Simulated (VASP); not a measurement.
A run of VASP 6.6.1 is set up as follows.

Contents of INCAR:

```
SYSTEM = BiB2P
  ALGO = Fast
  EDIFF = 1E-7
  ENCUT = 520
  GGA = PE
  ISIF = 2
  ISMEAR = 0
  LASPH = .True.
  LCHARG = .False.
  LREAL = .False.
  LWAVE = .False.
  NBANDS = 21
  NELM = 100
  PREC = Accurate
  SIGMA = 0.02
```

Contents of KPOINTS:

```
k-points
0
Gamma
  10 10 8
  0 0 0
```

File POSCAR:

```
BiB2P
1.0
    3.5269711954      0.0000000000      0.0000000000
    0.0000000000      3.5269711954      0.0000000000
    0.0000000000      0.0000000000      5.1404131325
B P Bi
2 1 1
Direct
    0.5000000000      0.0000000000      0.7728585659
    0.0000000000      0.5000000000      0.2271414341
    0.0000000000      0.0000000000      0.0000000000
    0.5000000000      0.5000000000      0.5000000000
```

Potentials or basis: VASP PAW PBE potentials, release 64 (B, P, Bi_d).

Run with:

```bash
$ cat potpaw_PBE.64/B/POTCAR potpaw_PBE.64/P/POTCAR potpaw_PBE.64/Bi_d/POTCAR > POTCAR
$ mpirun -np 1 vasp_std > vasp.out
```

Question: Estimate the pressure.

Answer: 0.4 GPa.

Question: Estimate the largest force.

Answer: 1.878 eV/Å.

Question: Predict the band gap on the k mesh.

Answer: 0.58 eV, indirect (least direct gap 0.76 eV).

Stress tensor (GPa, compression positive):
```
 1.24  0.00  0.00
 0.00  1.24  0.00
 0.00  0.00 -1.35
```

Caveat: spin-orbit coupling is left out, which as a rule narrows the gap of such compounds by several tenths of an eV; forces of over 1 eV/Å show positions far from the minimum, so gaps and moduli don't describe the material at rest. A k mesh can miss the band edges.

Time and hardware: the PBE single point behind this (4 atoms in its input) took 83 s of wall time on one MPI rank of Intel Xeon Platinum 8559C (Emerald Rapids). The host was shared with other jobs, which can slow a run.
